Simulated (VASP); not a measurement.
A run of VASP 6.6.1:

Contents of INCAR:

```
PREC = Accurate
ENCUT = 520
EDIFF = 1E-6
ISMEAR = 0
SIGMA = 0.1
LREAL = F
LASPH = T
NELM = 100
ALGO = Normal
ISIF = 2
LWAVE = F
LCHARG = T
GGA = RE
IVDW = 13
LELF = T
LVHAR = T
NBANDS = 26
```

Contents of KPOINTS:

```
Automatic mesh
0
Gamma
  9 9 5
```

The input POSCAR:

```
Ga2Cu
1.0
    2.8300000000      0.0000000000      0.0000000000
    0.0000000000      2.8300000000      0.0000000000
    0.0000000000      0.0000000000      5.8390000000
Ga Cu
2 1
Direct
    0.5000000000      0.5000000000      0.7050000000
    0.5000000000      0.5000000000      0.2950000000
    0.0000000000      0.0000000000      0.0000000000
```

Potentials or basis: VASP PAW PBE potentials, release 64 (Ga_d, Cu).

Command:

```sh
$ cat potpaw_PBE.64/Ga_d/POTCAR potpaw_PBE.64/Cu/POTCAR > POTCAR
$ mpirun -np 1 vasp_std > vasp.out
```

Hardware: 1 thread of Intel(R) Xeon(R) Platinum 8488C (Sapphire Rapids), with other jobs on the host.

Task: Estimate the wall time of this run.

Result: Run time: 36 s on 1 thread of Intel(R) Xeon(R) Platinum 8488C (Sapphire Rapids) (shared host), peak memory 0.19 GiB. Counts: scf iterations 13, k points 45.
